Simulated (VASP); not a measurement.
# Ba2Hg (I4/mmm) in VASP: single point with r2SCAN

Aim: the single point of Ba2Hg with r2SCAN.

Everything below comes from runs of VASP 6.6.1. Logs are shortened: lines on timing, memory, paths and dates and some standing lists are left out, and cuts for length are marked.

## Step 1: The cell of the first run

Symmetry: I4/mmm, No. 139, tetragonal system. The conventional cell has a = 4.168 Å, b = 4.168 Å, c = 15.178 Å, α = 90.00°, β = 90.00°, γ = 90.00°. Within 4.6 Å of Ba (site symmetry 4mm) lie 4 Hg at 3.53 Å and 5 Ba at 3.89 to 4.17 Å. Within 4.6 Å of Hg (site symmetry 4/mmm) lie 8 Ba at 3.53 Å and 4 Hg at 4.17 Å.

## Step 2: Single point, r2SCAN

The input, POSCAR:

```
Ba2Hg
1.0
   -2.0838627800      2.0838627800      7.5891258100
    2.0838627800     -2.0838627800      7.5891258100
    2.0838627800      2.0838627800     -7.5891258100
Ba Hg
2 1
Direct
    0.3718285980      0.3718285980      0.0000000000
    0.6281714020      0.6281714020      0.0000000000
    0.0000000000      0.0000000000      0.0000000000
```

The input, INCAR.step1:

```
ALGO     = Normal         # electronic algorithm
EDIFF    = 1E-4           # SCF threshold, eV
ENCUT    = 520            # plane-wave cutoff, eV
GGA      = PE             # functional
ISMEAR   = -1             # smearing method
LASPH    = T              # aspherical terms in the spheres
LCHARG   = F              # write CHGCAR
LREAL    = F              # projectors in reciprocal space
LWAVE    = T              # write WAVECAR
NBANDS   = 23             # bands
NELM     = 60             # most SCF steps
PREC     = Accurate       # precision mode
SIGMA    = 0.1            # smearing width, eV
```

The input, INCAR.step2:

```
ALGO     = Normal         # electronic algorithm
EDIFF    = 1E-6           # SCF threshold, eV
ENCUT    = 520            # plane-wave cutoff, eV
ISIF     = 2              # what is computed and relaxed
ISMEAR   = -1             # smearing method
ISTART   = 1            
LASPH    = T              # aspherical terms in the spheres
LCHARG   = F              # write CHGCAR
LMIXTAU  = T            
LREAL    = F              # projectors in reciprocal space
LWAVE    = F              # write WAVECAR
METAGGA  = R2SCAN         # meta-GGA
NBANDS   = 23             # bands
NELM     = 60             # most SCF steps
PREC     = Accurate       # precision mode
SIGMA    = 0.1            # smearing width, eV
```

The input, KPOINTS:

```
k-points
0
Gamma
  11 11 11
```

Potentials or basis: VASP PAW PBE potentials, release 64 (Ba_sv, Hg).

Started as:

```console
> cat potpaw_PBE.64/Ba_sv/POTCAR potpaw_PBE.64/Hg/POTCAR > POTCAR
> cp INCAR.step1 INCAR
> mpirun -np 1 vasp_std > vasp.out
> cp INCAR.step2 INCAR
> mpirun -np 1 vasp_std > vasp.out
```

OUTCAR:

```text
EDIFF = 1E-6
   ENCUT = 520
   ISIF = 2
   ISMEAR = -1
   ISTART = 1
   LASPH = T
   LREAL = F
   METAGGA = R2SCAN
   NELM = 60
   PREC = Accurate

 ion  position               nearest neighbor table
   1  0.372  0.372  0.000-   3 3.53   3 3.53   3 3.53   3 3.53   2 3.89   2 4.73   2 4.73   2 4.73
                             2 4.73
   2  0.628  0.628  0.000-   3 3.53   3 3.53   3 3.53   3 3.53   1 3.89   1 4.73   1 4.73   1 4.73
                             1 4.73
   3  0.000  0.000  0.000-   2 3.53   1 3.53   2 3.53   1 3.53   2 3.53   1 3.53   1 3.53   2 3.53

  LATTYP: Found a body centered tetragonal cell.
 ALAT       =     4.1677255600
 C/A-ratio  =     3.6418548682

  Lattice vectors:

 A1 = (  -2.0838627800,   2.0838627800,   7.5891258100)
 A2 = (   2.0838627800,  -2.0838627800,   7.5891258100)
 A3 = (   2.0838627800,   2.0838627800,  -7.5891258100)

Analysis of symmetry for initial positions (statically):
=====================================================================
 Subroutine PRICEL returns:
 Original cell was already a primitive cell.

 Routine SETGRP: Setting up the symmetry group for a
 body centered tetragonal supercell.

 Subroutine GETGRP returns: Found 16 space group operations
 (whereof 16 operations were pure point group operations)
 out of a pool of 16 trial point group operations.

The static configuration has the point symmetry D_4h.

Analysis of symmetry for dynamics (positions and initial velocities):
=====================================================================
 Subroutine PRICEL returns:
 Original cell was already a primitive cell.

 Routine SETGRP: Setting up the symmetry group for a
 body centered tetragonal supercell.

 Subroutine GETGRP returns: Found 16 space group operations
 (whereof 16 operations were pure point group operations)
 out of a pool of 16 trial point group operations.

The dynamic configuration has the point symmetry D_4h.

 Subroutine INISYM returns: Found 16 space group operations
 (whereof 16 operations are pure point group operations),
 and found     1 'primitive' translations

----------------------------------------------------------------------------------------

                                     Primitive cell

  volume of cell :     131.8226

  direct lattice vectors                    reciprocal lattice vectors
    -2.083862780  2.083862780  7.589125810     0.000000000  0.239939023  0.065883741
     2.083862780 -2.083862780  7.589125810     0.239939023  0.000000000  0.065883741
     2.083862780  2.083862780 -7.589125810     0.239939023  0.239939023  0.000000000

  length of vectors
     8.141240614  8.141240614  8.141240614     0.248820020  0.248820020  0.339325021

  position of ions in fractional coordinates (direct lattice)
     0.371828598  0.371828598  0.000000000
     0.628171402  0.628171402  0.000000000
     0.000000000  0.000000000  0.000000000

  ion indices of the primitive-cell ions
   primitive index   ion index
                 1           1
                 2           2
                 3           3

----------------------------------------------------------------------------------------

 KPOINTS: k-points

Automatic generation of k-mesh.
 Grid dimensions read from file:
 generate k-points for:   11   11   11

 Generating k-lattice:

  Cartesian coordinates                     Fractional coordinates (reciprocal lattice)
     0.000000000  0.021812638  0.005989431     0.090909091 -0.000000000  0.000000000
     0.021812638  0.000000000  0.005989431    -0.000000000  0.090909091  0.000000000
     0.021812638  0.021812638  0.000000000     0.000000000  0.000000000  0.090909091

  Length of vectors
     0.022620002  0.022620002  0.030847729

  Shift w.r.t. Gamma in fractional coordinates (k-lattice)
     0.000000000  0.000000000  0.000000000

 Subroutine IBZKPT returns following result:
 ===========================================

 Found    126 irreducible k-points:

 Following reciprocal coordinates:
            Coordinates               Weight
  0.000000  0.000000  0.000000      1.000000
  0.090909  0.000000 -0.000000      8.000000
  0.181818  0.000000  0.000000      8.000000
  0.272727  0.000000  0.000000      8.000000
  0.363636 -0.000000  0.000000      8.000000
  0.454545  0.000000  0.000000      8.000000
[... 16 lines left out ...]
 -0.272727  0.181818  0.000000     16.000000
 -0.181818  0.181818  0.000000      4.000000
 [... further k-points ...]
   k-points           NKPTS =    126   k-points in BZ     NKDIM =    126   number of bands    NBANDS=     23
   number of dos      NEDOS =    301   number of ions     NIONS =      3
   total plane-waves  NPLWV = 262144
   dimension x,y,z NGX =    64 NGY =   64 NGZ =   64
   dimension x,y,z NGXF=   128 NGYF=  128 NGZF=  128
   ions per type =               2   1
   NGX,Y,Z   is equivalent  to a cutoff of  13.07, 13.07, 13.07 a.u.
   NGXF,Y,Z  is equivalent  to a cutoff of  26.14, 26.14, 26.14 a.u.
 SYSTEM =  unknown system
   PREC   = accura    normal or accurate (medium, high low for compatibility)
   ISTART =      1    job   : 0-new  1-cont  2-samecut
   ICHARG =      0    charge: 1-file 2-atom 10-const
   ISPIN  =      1    spin polarized calculation?
   LNONCOLLINEAR =      F non collinear calculations
   LSORBIT =      F    spin-orbit coupling
   LASPH  =      T    aspherical Exc in radial PAW
   ENCUT  =  520.0 eV  38.22 Ry    6.18 a.u.  15.14 15.14 15.14*2*pi/ulx,y,z
   NELM   =     60;   NELMIN=  2; NELMDL=  0     # of ELM steps
   EDIFF  = 0.1E-05   stopping-criterion for ELM
   LREAL  =      F    real-space projection
   EDIFFG = 0.1E-04   stopping-criterion for IOM
   NSW    =      0    number of steps for IOM
   IBRION =     -1    ionic relax: 0-MD 1-quasi-New 2-CG
   NFREE  =      0    steps in history (QN), initial steepest desc. (CG)
   ISIF   =      2    stress and relaxation
   ISYM   =      2    0-nonsym 1-usesym 2-fastsym
   POTIM  = 0.5000    time-step for ionic-motion
   TEBEG  =    0.0;   TEEND  =   0.0 temperature during run
   PSTRESS=    0.0 pullay stress
   NELECT =      32.0000    total number of electrons
   NUPDOWN=      -1.0000    fix difference up-down
   EMIN   =  10.00;   EMAX   =-10.00  energy-range for DOS
   EFERMI =   0.00;   METHOD = LEGACY
   ISMEAR =    -1;   SIGMA  =   0.10  broadening in eV -4-tet -1-fermi 0-gaus
   EFERMI_NEDOS =   21; number of points for ismear=-14 and -15
   IALGO  =     38    algorithm
   IMIX   =      4    mixing-type and parameters
     AMIX     =   0.40;   BMIX     =  1.00
     AMIX_MAG =   1.60;   BMIX_MAG =  1.00
  volume/ion in A,a.u.               =      43.94       296.53
  Fermi-wavevector in a.u.,A,eV,Ry     =   1.021241  1.929865 14.189962  1.042933
  Thomas-Fermi vector in A             =   2.154855
   LORBIT       =      0    0 simple, 1 ext, 2 COOP (PROOUT), +10 PAW based schemes
   METAGGA = R2SCAN    functional components
   LHFCALC =     F    Hartree Fock is set to
   AEXX    =    0.0000 exact exchange contribution
   IVDW    =     0    specifies the selected vdW correction
   LEPSILON=     F    determine dielectric tensor
   LRPA    =     F    only Hartree local field effects (RPA)
 non-spin polarized calculation
  energy-cutoff  :      520.00
  volume of cell :      131.82
 maximum number of plane-waves:      3565
 NGX is ok and might be reduce to    64
   NGX = 31   NGY = 31   NGZ = 31

 number of electron      32.0000000 magnetization

 Free energy of the ion-electron system (eV)
  ---------------------------------------------------
  ext. energy  EPLUGINS =         0.00000000
  ---------------------------------------------------
  free energy    TOTEN  =      -103.52677164 eV

  energy without entropy =     -103.43838810  energy(sigma->0) =     -103.48257987

 E-fermi :   2.4162     XC(G=0):  -8.8737

 val. band max:        2.4135620938   @ k =  -0.2727   0.4545   0.0909
 cond. band min:       2.4200284560   @ k =  -0.3636   0.4545   0.2727
 fundamental gap:      0.0064663622
 Fermi energy:         2.4162345275

 k-point     1 :       0.0000    0.0000    0.0000
  band No.  band energies     occupation
      1     -27.3287      2.00000
      2     -27.2758      2.00000
      3     -12.4959      2.00000
      4     -11.8902      2.00000
      5     -11.8902      2.00000
      6     -11.8888      2.00000
[... 15 lines left out ...]
     22       6.0381      0.00000
     23       6.0381      0.00000

 k-point     2 :       0.0909    0.0000   -0.0000
  band No.  band energies     occupation
      1     -27.3255      2.00000
      2     -27.2737      2.00000
      3     -12.4823      2.00000
      4     -11.9397      2.00000
      5     -11.9253      2.00000
      6     -11.8915      2.00000
[... 15 lines left out ...]
     22       5.6792      0.00000
     23       6.0452      0.00000

 k-point     3 :       0.1818    0.0000    0.0000
  band No.  band energies     occupation
      1     -27.3166      2.00000
      2     -27.2681      2.00000
      3     -12.4454      2.00000
      4     -12.0627      2.00000
      5     -12.0216      2.00000
      6     -11.8882      2.00000
[... 15 lines left out ...]
     22       5.4280      0.00000
     23       5.9708      0.00000

 k-point     4 :       0.2727    0.0000    0.0000
  band No.  band energies     occupation
      1     -27.3049      2.00000
      2     -27.2610      2.00000
      3     -12.3973      2.00000
      4     -12.2162      2.00000
      5     -12.1405      2.00000
      6     -11.8824      2.00000
[... 15 lines left out ...]
     22       5.7671      0.00000
     23       5.9651      0.00000

 k-point     5 :       0.3636   -0.0000    0.0000
  band No.  band energies     occupation
      1     -27.2939      2.00000
      2     -27.2545      2.00000
      3     -12.3625      2.00000
      4     -12.3509      2.00000
      5     -12.2335      2.00000
      6     -11.8898      2.00000
[... 15 lines left out ...]
     22       5.6202      0.00000
     23       6.3622      0.00000

 k-point     6 :       0.4545    0.0000    0.0000
  band No.  band energies     occupation
      1     -27.2872      2.00000
      2     -27.2508      2.00000
      3     -12.4284      2.00000
      4     -12.3687      2.00000
      5     -12.2583      2.00000
      6     -11.8993      2.00000
[... 15 lines left out ...]
     22       5.5582      0.00000
     23       6.3463      0.00000

 k-point     7 :       0.0909    0.0909    0.0000
  band No.  band energies     occupation
      1     -27.3218      2.00000
      2     -27.2720      2.00000
      3     -12.4651      2.00000
      4     -11.9504      2.00000
      5     -11.9343      2.00000
      6     -11.9172      2.00000
[... 353 lines left out ...]
     22       5.7564      0.00000
     23       6.2272      0.00000

 k-point    21 :      -0.4545    0.1818    0.0000
  band No.  band energies     occupation
      1     -27.2781      2.00000
      2     -27.2409      2.00000
      3     -12.3998      2.00000
      4     -12.3346      2.00000
      5     -12.2650      2.00000
      6     -12.0076      2.00000
[... 15 lines left out ...]
     22       5.8215      0.00000
     23       6.3203      0.00000

 k-point    22 :      -0.3636    0.1818   -0.0000
  band No.  band energies     occupation
      1     -27.2850      2.00000
      2     -27.2443      2.00000
      3     -12.3528      2.00000
      4     -12.3064      2.00000
      5     -12.2369      2.00000
      6     -12.0123      2.00000
[... 15 lines left out ...]
     22       5.5279      0.00000
     23       6.0985      0.00000

 k-point    23 :      -0.2727    0.1818    0.0000
  band No.  band energies     occupation
      1     -27.2955      2.00000
      2     -27.2510      2.00000
      3     -12.3793      2.00000
      4     -12.1908      2.00000
      5     -12.1338      2.00000
      6     -12.0203      2.00000
[... 15 lines left out ...]
     22       5.3070      0.00000
     23       5.4853      0.00000

 k-point    24 :      -0.1818    0.1818    0.0000
  band No.  band energies     occupation
      1     -27.3064      2.00000
      2     -27.2588      2.00000
      3     -12.4169      2.00000
      4     -12.0686      2.00000
      5     -12.0148      2.00000
      6     -12.0122      2.00000
[... 15 lines left out ...]
     22       5.0530      0.00000
     23       5.4494      0.00000

 [... further k-points ...]
[... 5 lines left out ...]
  --------------------------------------------------------------------------------------
  -------------------------------------------------------------------------------------
  Total        0.8420848      0.8420848      0.6887321      0.0000000     -0.0000000      0.0000000
  in kB       10.2347311     10.2347311      8.3708760      0.0000000     -0.0000000      0.0000000
  external PRESSURE =       9.6134461 kB  Pullay stress =       0.0000000 kB

 VOLUME and BASIS-vectors are now :
 -----------------------------------------------------------------------------
  energy-cutoff  :      520.00
  volume of cell :      131.82
      direct lattice vectors                 reciprocal lattice vectors
    -2.083862780  2.083862780  7.589125810     0.000000000  0.239939023  0.065883741
     2.083862780 -2.083862780  7.589125810     0.239939023  0.000000000  0.065883741
     2.083862780  2.083862780 -7.589125810     0.239939023  0.239939023  0.000000000

 POSITION                                       TOTAL-FORCE (eV/Angst)
 -----------------------------------------------------------------------------------
      0.00000      0.00000      5.64371         0.000000      0.000000     -0.040647
      0.00000      0.00000      9.53454        -0.000000     -0.000000      0.040647
      0.00000      0.00000      0.00000         0.000000      0.000000     -0.000000
 -----------------------------------------------------------------------------------
    total drift:                               -0.000000      0.000000     -0.000000

  FREE ENERGIE OF THE ION-ELECTRON SYSTEM (eV)
  ---------------------------------------------------
  free  energy   TOTEN  =      -103.5267716441 eV

  energy  without entropy=     -103.4383881014  energy(sigma->0) =     -103.48257987
```

Wall time 54 min (1 thread of AMD EPYC 9R45 (Zen 5), shared host); peak memory 0.83 GiB.

What came out:

* Free energy: -103.5268 eV
* Pressure: 1.0 GPa
* Largest force: 0.041 eV/Å
* Band gap on the k mesh: zero (band 16 reaches 3.01 eV, above the bottom of band 17 at 1.56 eV)

Forces in eV/Å, atoms in the order of the input:
```
Ba   0.000  0.000 -0.041
Ba   0.000  0.000  0.041
Hg   0.000  0.000  0.000
```

Levels at points of the mesh, in eV from the Fermi level:
| k point | band 12 | band 13 | band 14 | band 15 | band 16 | band 17 | band 18 | band 19 | band 20 | band 21 |
| --- | --- | --- | --- | --- | --- | --- | --- | --- | --- | --- |
| (0.00, 0.00, 0.00) | -7.49 | -7.49 | -5.94 | -1.43 | -0.69 | 0.75 | 1.13 | 1.53 | 2.21 | 2.21 |

Caveat: the PAW data sets were made with another functional, which shifts forces and pressure a little; spin-orbit coupling is left out, which moves the levels of the heavy elements.
